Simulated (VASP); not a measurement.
PrBi2BrO4, 8 atoms in the cell. It takes space group P4/mmm (No. 123, tetragonal). Conventional cell: a = 3.938 Å, b = 3.938 Å, c = 9.231 Å, α = 90.00°, β = 90.00°, γ = 90.00°. Around Bi (site symmetry 4mm) lie 4 O at 2.24 Å. Pr (site symmetry 4/mmm) has 8 O at 2.46 Å as nearest neighbours. Around Br (site symmetry 4/mmm) lie 8 Bi at 3.46 Å and 8 O at 3.70 Å and 4 Br at 3.94 Å. O (site symmetry 2mm) has 2 Bi at 2.24 Å and 2 Pr at 2.46 Å as nearest neighbours. 

```yaml
Program: VASP 6.6.1
Task: single point
Functional: PBE
Potentials_or_basis: VASP PAW PBE potentials, release 64 (Bi_d, Pr_3, Br, O), 4f in core
Cutoff: 600 eV
k_mesh: 7 × 7 × 3
Occupations: gaussian, width 0.05 eV
Spin: collinear spin, ferromagnetic start
Starting_moments: "[0.0, 0.0, 2.0, 0.0, 0.0, 0.0, 0.0, 0.0] μB"
Further_INCAR_settings: ALGO = Normal; EDIFF = 1e-06
```

Potentials or basis: VASP PAW PBE potentials, release 64 (Bi_d, Pr_3, Br, O), 4f in core.

Run with:

```sh
$ cat potpaw_PBE.64/Bi_d/POTCAR potpaw_PBE.64/Pr_3/POTCAR potpaw_PBE.64/Br/POTCAR potpaw_PBE.64/O/POTCAR > POTCAR
$ mpirun -np 1 vasp_std > vasp.out
```

Hardware: 1 thread of Intel(R) Xeon(R) Platinum 8488C (Sapphire Rapids), with other jobs on the host.

Problem. How long does it take, and how much memory?

Solution. Wall time 4.5 min on 1 thread of Intel(R) Xeon(R) Platinum 8488C (Sapphire Rapids), with other jobs on the host, peak memory 0.49 GiB. Counts: scf iterations 17, k points 20.
